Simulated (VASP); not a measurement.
# ThGeO4 in VASP: single point with PBEsol+U

Aim: the single point of ThGeO4 with PBEsol+U.

Program: VASP 6.6.1. These are calculated values, not measurements. Logs are shortened: lines on timing, memory, paths and dates and some standing lists are left out, and cuts for length are marked.

### 1 The cell of the first run

The cell holds a repeated cell, 48 atoms: a = 9.749 Å, b = 9.749 Å, c = 10.236 Å, α = 58.33°, β = 58.33°, γ = 63.33°.

### 2 Single point, PBEsol+U

Contents of INCAR:

```
SYSTEM = ThGeO4
ALGO = Normal ; EDIFF = 1E-6
ENCUT = 520 ; GGA = PS
ISIF = 2 ; ISMEAR = -1
LASPH = .True. ; LCHARG = .False.
LDAU = .True. ; LDAUJ = 0 0 0
LDAUL = 3 -1 -1 ; LDAUPRINT = 1
LDAUTYPE = 2 ; LDAUU = 4 0 0
LMAXMIX = 6 ; LREAL = Auto
LWAVE = .False. ; NBANDS = 230
NELM = 150 ; PREC = Accurate
SIGMA = 0.01
```

Contents of KPOINTS:

```
k-points
0
Gamma
  1 1 1
  0 0 0
```

Contents of POSCAR:

```
ThGeO4
1.0
    0.0000000000      7.2380039627      6.5308427493
    7.2380039627      0.0000000000      6.5308427493
    7.2380039627      7.2380039627      0.0000000000
Th Ge O
8 8 32
Direct
    0.0005337274     -0.0002751204      0.5001631133
    0.2503342010      0.2499527688      0.7501851415
    0.5005247039      0.4997330306      0.0001635171
    0.7503404951      0.7499322581      0.2502085042
    0.1254434262      0.6248081562      0.3750760912
    0.3754051827      0.8748355319      0.6253197250
    0.6254334100      0.1247982973      0.8750832860
    0.8753825574      0.3748627026      0.1252981727
    0.1253947381      0.6248518753      0.8753101425
    0.3754327142      0.8747975170      0.1251232781
    0.6254305270      0.1248087253      0.3752803600
    0.8754448707      0.3747851158      0.6251159409
    0.0003207574     -0.0000135091      0.0001615177
    0.2505321891      0.2497296271      0.2501500884
    0.5003254574      0.4999597097      0.5001829338
    0.7505388949      0.7497299339      0.7501563270
    0.0017385272      0.8197504100      0.1803280782
    0.2518672136      0.0695637859      0.4303676746
    0.5016934420      0.3197517628      0.6803543400
    0.7518259767      0.5695927046      0.9304098479
    0.1267476871      0.4446716988      0.8739257927
    0.3768232767      0.6945928916      0.1237592265
    0.6267939966      0.9446308720      0.3739110452
    0.8768319441      0.1945556373      0.6238231199
    0.1952457538      0.8761710581      0.3053005871
    0.4452557469      0.1261772993      0.5554749797
    0.6952554453      0.3761573779      0.8052932195
    0.9452148661      0.6261972156      0.0555157668
    0.0703104610      0.2510937127      0.2488447336
    0.3201715647      0.5012629398      0.4987940210
    0.5703452567      0.7510715240      0.7488156595
    0.8201745574      0.0012370065      0.9987991345
    0.2491362007      0.4299524386      0.2514942213
    0.4989752930      0.6801136432      0.5015786927
    0.7491235593      0.9299709642      0.7514709428
    0.9989498247      0.1801538031      0.0015638829
    0.1240494157      0.8050415345      0.6950998907
    0.3740706432      0.0550010454      0.9449232472
    0.6240658219      0.3049818678      0.1950821610
    0.8741207419      0.5549865864      0.4449045516
    0.0556110103      0.3734818561      0.6264697703
    0.3055895222      0.6235012353      0.8766667235
    0.5556313137      0.8734579188      0.1264636037
    0.8056137563      0.1234912272      0.3766233989
    0.1805209858      0.9986046787      0.8199860800
    0.4306934058      0.2483869563      0.0699336702
    0.6804973762      0.4985996720      0.3199897557
    0.9307377659      0.7483393189      0.5699775276
```

Potentials or basis: VASP PAW PBE potentials, release 64 (Th, Ge_d, O).

Started as:

```console
> cat potpaw_PBE.64/Th/POTCAR potpaw_PBE.64/Ge_d/POTCAR potpaw_PBE.64/O/POTCAR > POTCAR
> mpirun -np 1 vasp_gam > vasp.out
```

OUTCAR:

```text
SYSTEM = ThGeO4
   EDIFF = 1E-6
   ENCUT = 520
   GGA = PS
   ISIF = 2
   ISMEAR = -1
   LASPH = .True.
   LREAL = Auto
   NELM = 150
   PREC = Accurate

 ion  position               nearest neighbor table
   1  0.001  1.000  0.500-  25 2.35  37 2.35  44 2.35  24 2.35  29 2.47  18 2.48  35 2.48  48 2.48
                            16 3.27  14 3.27
   2  0.250  0.250  0.750-  41 2.35  21 2.35  26 2.35  38 2.35  19 2.47  30 2.48  45 2.48  36 2.48
                            13 3.27  15 3.27
   3  0.501  0.500  0.000-  42 2.35  27 2.35  22 2.35  39 2.35  31 2.47  20 2.48  33 2.48  46 2.48
                            14 3.27  16 3.27
   4  0.750  0.750  0.250-  23 2.35  28 2.35  43 2.35  40 2.35  32 2.48  47 2.48  34 2.48  17 2.48
                            15 3.27  13 3.27
   5  0.125  0.625  0.375-  48 2.35  33 2.35  30 2.35  17 2.35  40 2.47  22 2.48  41 2.48  25 2.48
                            10 3.27  12 3.27
   6  0.375  0.875  0.625-  45 2.35  31 2.35  34 2.35  18 2.35  42 2.47  26 2.48  37 2.48  23 2.48
                             9 3.27  11 3.27
   7  0.625  0.125  0.875-  35 2.35  46 2.35  32 2.35  19 2.35  24 2.47  38 2.47  43 2.48  27 2.48
                            12 3.27  10 3.27
   8  0.875  0.375  0.125-  47 2.35  36 2.35  20 2.35  29 2.35  44 2.47  28 2.48  21 2.48  39 2.48
                             9 3.27  11 3.27
   9  0.125  0.625  0.875-  28 1.76  21 1.76  42 1.76  37 1.76   6 3.27   8 3.27
[... 37 lines left out ...]
  47  0.680  0.499  0.320-  15 1.76   8 2.35   4 2.48
  48  0.931  0.748  0.570-  16 1.76   5 2.35   1 2.48

  LATTYP: Found a body centered tetragonal cell.
 ALAT       =    10.2360833686
 C/A-ratio  =     1.2760432900

  Lattice vectors:

 A1 = (   0.0000000000,  -7.2380039627,  -6.5308427493)
 A2 = (   0.0000000000,   7.2380039627,  -6.5308427493)
 A3 = (   7.2380039627,   0.0000000000,   6.5308427493)

Analysis of symmetry for initial positions (statically):
=====================================================================
 Subroutine PRICEL returns:
 Original cell was already a primitive cell.

 Routine SETGRP: Setting up the symmetry group for a
 body centered tetragonal supercell.

 Subroutine GETGRP returns: Found  1 space group operations
 (whereof  1 operations were pure point group operations)
 out of a pool of 16 trial point group operations.

The static configuration has the point symmetry C_1 .

Analysis of symmetry for dynamics (positions and initial velocities):
=====================================================================
 Subroutine PRICEL returns:
 Original cell was already a primitive cell.

 Routine SETGRP: Setting up the symmetry group for a
 body centered tetragonal supercell.

 Subroutine GETGRP returns: Found  1 space group operations
 (whereof  1 operations were pure point group operations)
 out of a pool of 16 trial point group operations.

The dynamic configuration has the point symmetry C_1 .

 Subroutine INISYM returns: Found  1 space group operations
 (whereof  1 operations are pure point group operations),
 and found     1 'primitive' translations

[... 169 lines left out ...]
   ISYM   =      2    0-nonsym 1-usesym 2-fastsym
   POTIM  = 0.5000    time-step for ionic-motion
   TEBEG  =    0.0;   TEEND  =   0.0 temperature during run
   PSTRESS=    0.0 pullay stress
   NELECT =     400.0000    total number of electrons
   NUPDOWN=      -1.0000    fix difference up-down
   EMIN   =  10.00;   EMAX   =-10.00  energy-range for DOS
   EFERMI =   0.00;   METHOD = LEGACY
   ISMEAR =    -1;   SIGMA  =   0.01  broadening in eV -4-tet -1-fermi 0-gaus
   EFERMI_NEDOS =   21; number of points for ismear=-14 and -15
   IALGO  =     38    algorithm
   IMIX   =      4    mixing-type and parameters
     AMIX     =   0.40;   BMIX     =  1.00
     AMIX_MAG =   1.60;   BMIX_MAG =  1.00
  volume/ion in A,a.u.               =      14.26        96.20
  Fermi-wavevector in a.u.,A,eV,Ry     =   1.368829  2.586712 25.493140  1.873693
  Thomas-Fermi vector in A             =   2.494758
   LORBIT       =      0    0 simple, 1 ext, 2 COOP (PROOUT), +10 PAW based schemes
 LDA+U is selected, type is set to LDAUTYPE =  2
   angular momentum for each species LDAUL =     3   -1   -1
   U (eV)           for each species LDAUU =   4.0  0.0  0.0
   J (eV)           for each species LDAUJ =   0.0  0.0  0.0
   GGA     = PS    functional components
   LHFCALC =     F    Hartree Fock is set to
   AEXX    =    0.0000 exact exchange contribution
   IVDW    =     0    specifies the selected vdW correction
   LEPSILON=     F    determine dielectric tensor
   LRPA    =     F    only Hartree local field effects (RPA)
 non-spin polarized calculation
  energy-cutoff  :      520.00
  volume of cell :      684.28
 maximum number of plane-waves:      9181
 NGX is ok and might be reduce to    80
   NGX = 37   NGY = 37   NGZ = 39

atom =   1  type =  1  l = 3

 onsite density matrix

spin component  1
[... 308 lines left out ...]
  o =  0.0107  v = -0.0001  1.0000 -0.0004 -0.0004 -0.0001 -0.0000 -0.0005  0.0000  0.0000  0.0000  0.0000  0.0000  0.0000  0.0000      0.0000  0.0000  0.0000  0.0000  0.0000  0.0000  0.0000  0.0000  0.0000  0.0000  0.0000  0.0000  0.0000  0.0000
  o =  0.0107  v =  0.0000  0.0000  0.0000  0.0000  0.0000  0.0000  0.0000 -0.0001  1.0000 -0.0004 -0.0004 -0.0001 -0.0000 -0.0005      0.0000  0.0000  0.0000  0.0000  0.0000  0.0000  0.0000  0.0000  0.0000  0.0000  0.0000  0.0000  0.0000  0.0000
  o =  0.0195  v = -0.0013 -0.0004  0.0009 -1.0000 -0.0003 -0.0003 -0.0007  0.0000  0.0000  0.0000  0.0000  0.0000  0.0000  0.0000      0.0000  0.0000  0.0000  0.0000  0.0000  0.0000  0.0000  0.0000  0.0000  0.0000  0.0000  0.0000  0.0000  0.0000
  o =  0.0195  v =  0.0000  0.0000  0.0000  0.0000  0.0000  0.0000  0.0000 -0.0013 -0.0004  0.0009 -1.0000 -0.0003 -0.0003 -0.0007      0.0000  0.0000  0.0000  0.0000  0.0000  0.0000  0.0000  0.0000  0.0000  0.0000  0.0000  0.0000  0.0000  0.0000
  o =  0.0255  v = -0.1618 -0.0003  0.1689  0.0010 -0.7024 -0.0016 -0.6722  0.0000  0.0000  0.0000  0.0000  0.0000  0.0000  0.0000      0.0000  0.0000  0.0000  0.0000  0.0000  0.0000  0.0000  0.0000  0.0000  0.0000  0.0000  0.0000  0.0000  0.0000
  o =  0.0255  v =  0.0000  0.0000  0.0000  0.0000  0.0000  0.0000  0.0000 -0.1618 -0.0003  0.1689  0.0010 -0.7024 -0.0016 -0.6722      0.0000  0.0000  0.0000  0.0000  0.0000  0.0000  0.0000  0.0000  0.0000  0.0000  0.0000  0.0000  0.0000  0.0000
  o =  0.0255  v =  0.0000  0.0000  0.0000  0.0000  0.0000  0.0000  0.0000  0.6723 -0.0003 -0.7024 -0.0014 -0.1689 -0.0007 -0.1618      0.0000  0.0000  0.0000  0.0000  0.0000  0.0000  0.0000  0.0000  0.0000  0.0000  0.0000  0.0000  0.0000  0.0000
  o =  0.0255  v =  0.6723 -0.0003 -0.7024 -0.0014 -0.1689 -0.0007 -0.1618  0.0000  0.0000  0.0000  0.0000  0.0000  0.0000  0.0000      0.0000  0.0000  0.0000  0.0000  0.0000  0.0000  0.0000  0.0000  0.0000  0.0000  0.0000  0.0000  0.0000  0.0000
  o =  0.0316  v =  0.0001 -0.0000  0.0005  0.0003  0.0016 -1.0000  0.0008  0.0000  0.0000  0.0000  0.0000  0.0000  0.0000  0.0000      0.0000  0.0000  0.0000  0.0000  0.0000  0.0000  0.0000  0.0000  0.0000  0.0000  0.0000  0.0000  0.0000  0.0000
  o =  0.0316  v =  0.0000  0.0000  0.0000  0.0000  0.0000  0.0000  0.0000  0.0001 -0.0000  0.0005  0.0003  0.0016 -1.0000  0.0008      0.0000  0.0000  0.0000  0.0000  0.0000  0.0000  0.0000  0.0000  0.0000  0.0000  0.0000  0.0000  0.0000  0.0000
  o =  0.0416  v =  0.0000  0.0000  0.0000  0.0000  0.0000  0.0000  0.0000 -0.7060 -0.0004 -0.6758  0.0004  0.1465 -0.0003 -0.1530      0.0000  0.0000  0.0000  0.0000  0.0000  0.0000  0.0000  0.0000  0.0000  0.0000  0.0000  0.0000  0.0000  0.0000
  o =  0.0416  v = -0.7060 -0.0004 -0.6758  0.0004  0.1465 -0.0003 -0.1530  0.0000  0.0000  0.0000  0.0000  0.0000  0.0000  0.0000      0.0000  0.0000  0.0000  0.0000  0.0000  0.0000  0.0000  0.0000  0.0000  0.0000  0.0000  0.0000  0.0000  0.0000
  o =  0.0417  v =  0.0000  0.0000  0.0000  0.0000  0.0000  0.0000  0.0000  0.1530 -0.0002  0.1465  0.0002  0.6757  0.0006 -0.7061      0.0000  0.0000  0.0000  0.0000  0.0000  0.0000  0.0000  0.0000  0.0000  0.0000  0.0000  0.0000  0.0000  0.0000
  o =  0.0417  v =  0.1530 -0.0002  0.1465  0.0002  0.6757  0.0006 -0.7061  0.0000  0.0000  0.0000  0.0000  0.0000  0.0000  0.0000      0.0000  0.0000  0.0000  0.0000  0.0000  0.0000  0.0000  0.0000  0.0000  0.0000  0.0000  0.0000  0.0000  0.0000

 number of electron     399.9999967 magnetization

 Free energy of the ion-electron system (eV)
  ---------------------------------------------------
  ext. energy  EPLUGINS =         0.00000000
  ---------------------------------------------------
  free energy    TOTEN  =      -400.02383873 eV

  energy without entropy =     -400.02383873  energy(sigma->0) =     -400.02383873

 E-fermi :   3.1334     XC(G=0): -10.6296

 val. band max:        2.7795885523   @ k =   0.0000   0.0000   0.0000
 cond. band min:       6.7833407234   @ k =   0.0000   0.0000   0.0000
 fundamental gap:      4.0037521711
 Fermi energy:         3.1334373784

 k-point     1 :       0.0000    0.0000    0.0000
  band No.  band energies     occupation
      1     -34.1285      2.00000
      2     -34.0951      2.00000
      3     -34.0951      2.00000
      4     -34.0948      2.00000
      5     -34.0946      2.00000
      6     -34.0945      2.00000
[... 204 lines left out ...]
    211       9.0117      0.00000
    212       9.1706      0.00000
 [bands above 212 left out]

------------------------ aborting loop because EDIFF is reached ----------------------------------------

  FORCE on cell =-STRESS in cart. coord.  units (eV):
  Direction    XX          YY          ZZ          XY          YZ          ZX
  --------------------------------------------------------------------------------------
  -------------------------------------------------------------------------------------
  Total       14.2961428     14.2478356     13.7516652     -0.0002376      0.0126956     -0.0024378
  in kB       33.4728433     33.3597372     32.1980090     -0.0005563      0.0297254     -0.0057078
  external PRESSURE =      33.0101965 kB  Pullay stress =       0.0000000 kB

 VOLUME and BASIS-vectors are now :
 -----------------------------------------------------------------------------
  energy-cutoff  :      520.00
  volume of cell :      684.28
      direct lattice vectors                 reciprocal lattice vectors
     0.000000000  7.238003963  6.530842749    -0.069079818  0.069079818  0.076559798
     7.238003963  0.000000000  6.530842749     0.069079818 -0.069079818  0.076559798
     7.238003963  7.238003963  0.000000000     0.069079818  0.069079818 -0.076559798

 POSITION                                       TOTAL-FORCE (eV/Angst)
 -----------------------------------------------------------------------------------
     10.85620      3.62405      6.53253         0.002455     -0.000552      0.000713
      7.23900      7.24176      3.26730        -0.000876      0.000568     -0.000272
      3.61825      3.62398      6.53253         0.000398      0.001920     -0.001198
      7.23902      7.24198      9.79805        -0.001377     -0.000496      0.000518
      7.23717      3.62276      4.89978        -0.001220     -0.001690      0.000230
     10.85813      7.24325      8.16513        -0.001045     -0.004127      0.002230
[... 40 lines left out ...]
      5.92495      7.24153      7.70050         0.031757      0.002655     -0.101566
      9.54198     10.86218     10.96579         0.035709      0.000301     -0.101973
 -----------------------------------------------------------------------------------
    total drift:                                0.003180      0.012145     -0.011005

  FREE ENERGIE OF THE ION-ELECTRON SYSTEM (eV)
  ---------------------------------------------------
  free  energy   TOTEN  =      -400.0238387337 eV

  energy  without entropy=     -400.0238387337  energy(sigma->0) =     -400.02383873
```

Wall time 12 min (1 thread of AMD EPYC 7R43 (Zen 3), shared host); peak memory 0.95 GiB.

Results:

| Property | Result |
| --- | --- |
| Free energy | -400.0238 eV |
| Pressure | 3.3 GPa |
| Largest force | 0.109 eV/Å |
| Band gap on the k mesh | 4.00 eV |

Forces in eV/Å, atoms in the order of the input:
```
Th   0.002 -0.001  0.001
Th  -0.001  0.001  0.000
Th   0.000  0.002 -0.001
Th  -0.001  0.000  0.001
Th  -0.001 -0.002  0.000
Th  -0.001 -0.004  0.002
Th   0.000 -0.001  0.001
Th  -0.001  0.001  0.000
Ge  -0.001 -0.001  0.001
Ge  -0.002 -0.001  0.004
Ge   0.002  0.000  0.002
Ge   0.001 -0.001  0.004
Ge  -0.001  0.003 -0.006
Ge   0.002  0.000  0.000
Ge  -0.002 -0.001 -0.004
Ge   0.001  0.000 -0.001
O    0.002 -0.034  0.102
O   -0.001 -0.029  0.102
O    0.000 -0.031  0.102
O   -0.001 -0.031  0.103
O    0.033  0.000  0.104
O    0.033  0.000  0.103
O    0.033  0.000  0.102
O    0.029 -0.002  0.102
O   -0.032  0.001  0.102
O   -0.031  0.000  0.100
O   -0.030  0.000  0.102
O   -0.036  0.000  0.103
O    0.000  0.029  0.102
O    0.001  0.033  0.102
O    0.000  0.030  0.103
O    0.002  0.033  0.103
O   -0.035  0.002 -0.103
O   -0.030  0.001 -0.101
O   -0.034  0.002 -0.103
O   -0.034  0.001 -0.102
O    0.000  0.033 -0.103
O    0.000  0.031 -0.103
O    0.000  0.030 -0.101
O    0.000  0.030 -0.105
O   -0.001 -0.030 -0.102
O    0.000 -0.035 -0.103
O    0.000 -0.033 -0.104
O    0.000 -0.032 -0.103
O    0.033  0.001 -0.102
O    0.034  0.002 -0.102
O    0.032  0.003 -0.102
O    0.036  0.000 -0.102
```

Stress tensor (GPa, compression positive):
```
3.35 0.00 0.00
0.00 3.34 0.00
0.00 0.00 3.22
```

Eigenvalues of the final occupation matrices:
```csv
site,spin,trace,eigenvalues
site 1 f,1,0.20,0.01 0.02 0.03 0.03 0.03 0.04 0.04
site 1 f,2,0.20,0.01 0.02 0.03 0.03 0.03 0.04 0.04
site 2 f,1,0.20,0.01 0.02 0.03 0.03 0.03 0.04 0.04
site 2 f,2,0.20,0.01 0.02 0.03 0.03 0.03 0.04 0.04
site 3 f,1,0.20,0.01 0.02 0.03 0.03 0.03 0.04 0.04
site 3 f,2,0.20,0.01 0.02 0.03 0.03 0.03 0.04 0.04
site 4 f,1,0.20,0.01 0.02 0.03 0.03 0.03 0.04 0.04
site 4 f,2,0.20,0.01 0.02 0.03 0.03 0.03 0.04 0.04
site 5 f,1,0.20,0.01 0.02 0.03 0.03 0.03 0.04 0.04
site 5 f,2,0.20,0.01 0.02 0.03 0.03 0.03 0.04 0.04
site 6 f,1,0.20,0.01 0.02 0.03 0.03 0.03 0.04 0.04
site 6 f,2,0.20,0.01 0.02 0.03 0.03 0.03 0.04 0.04
```

Caveat: the k points lie up to 0.78 Å⁻¹ apart; the PAW data sets were made with another functional, which shifts forces and pressure a little; spin-orbit coupling is left out, which moves the levels of the heavy elements.
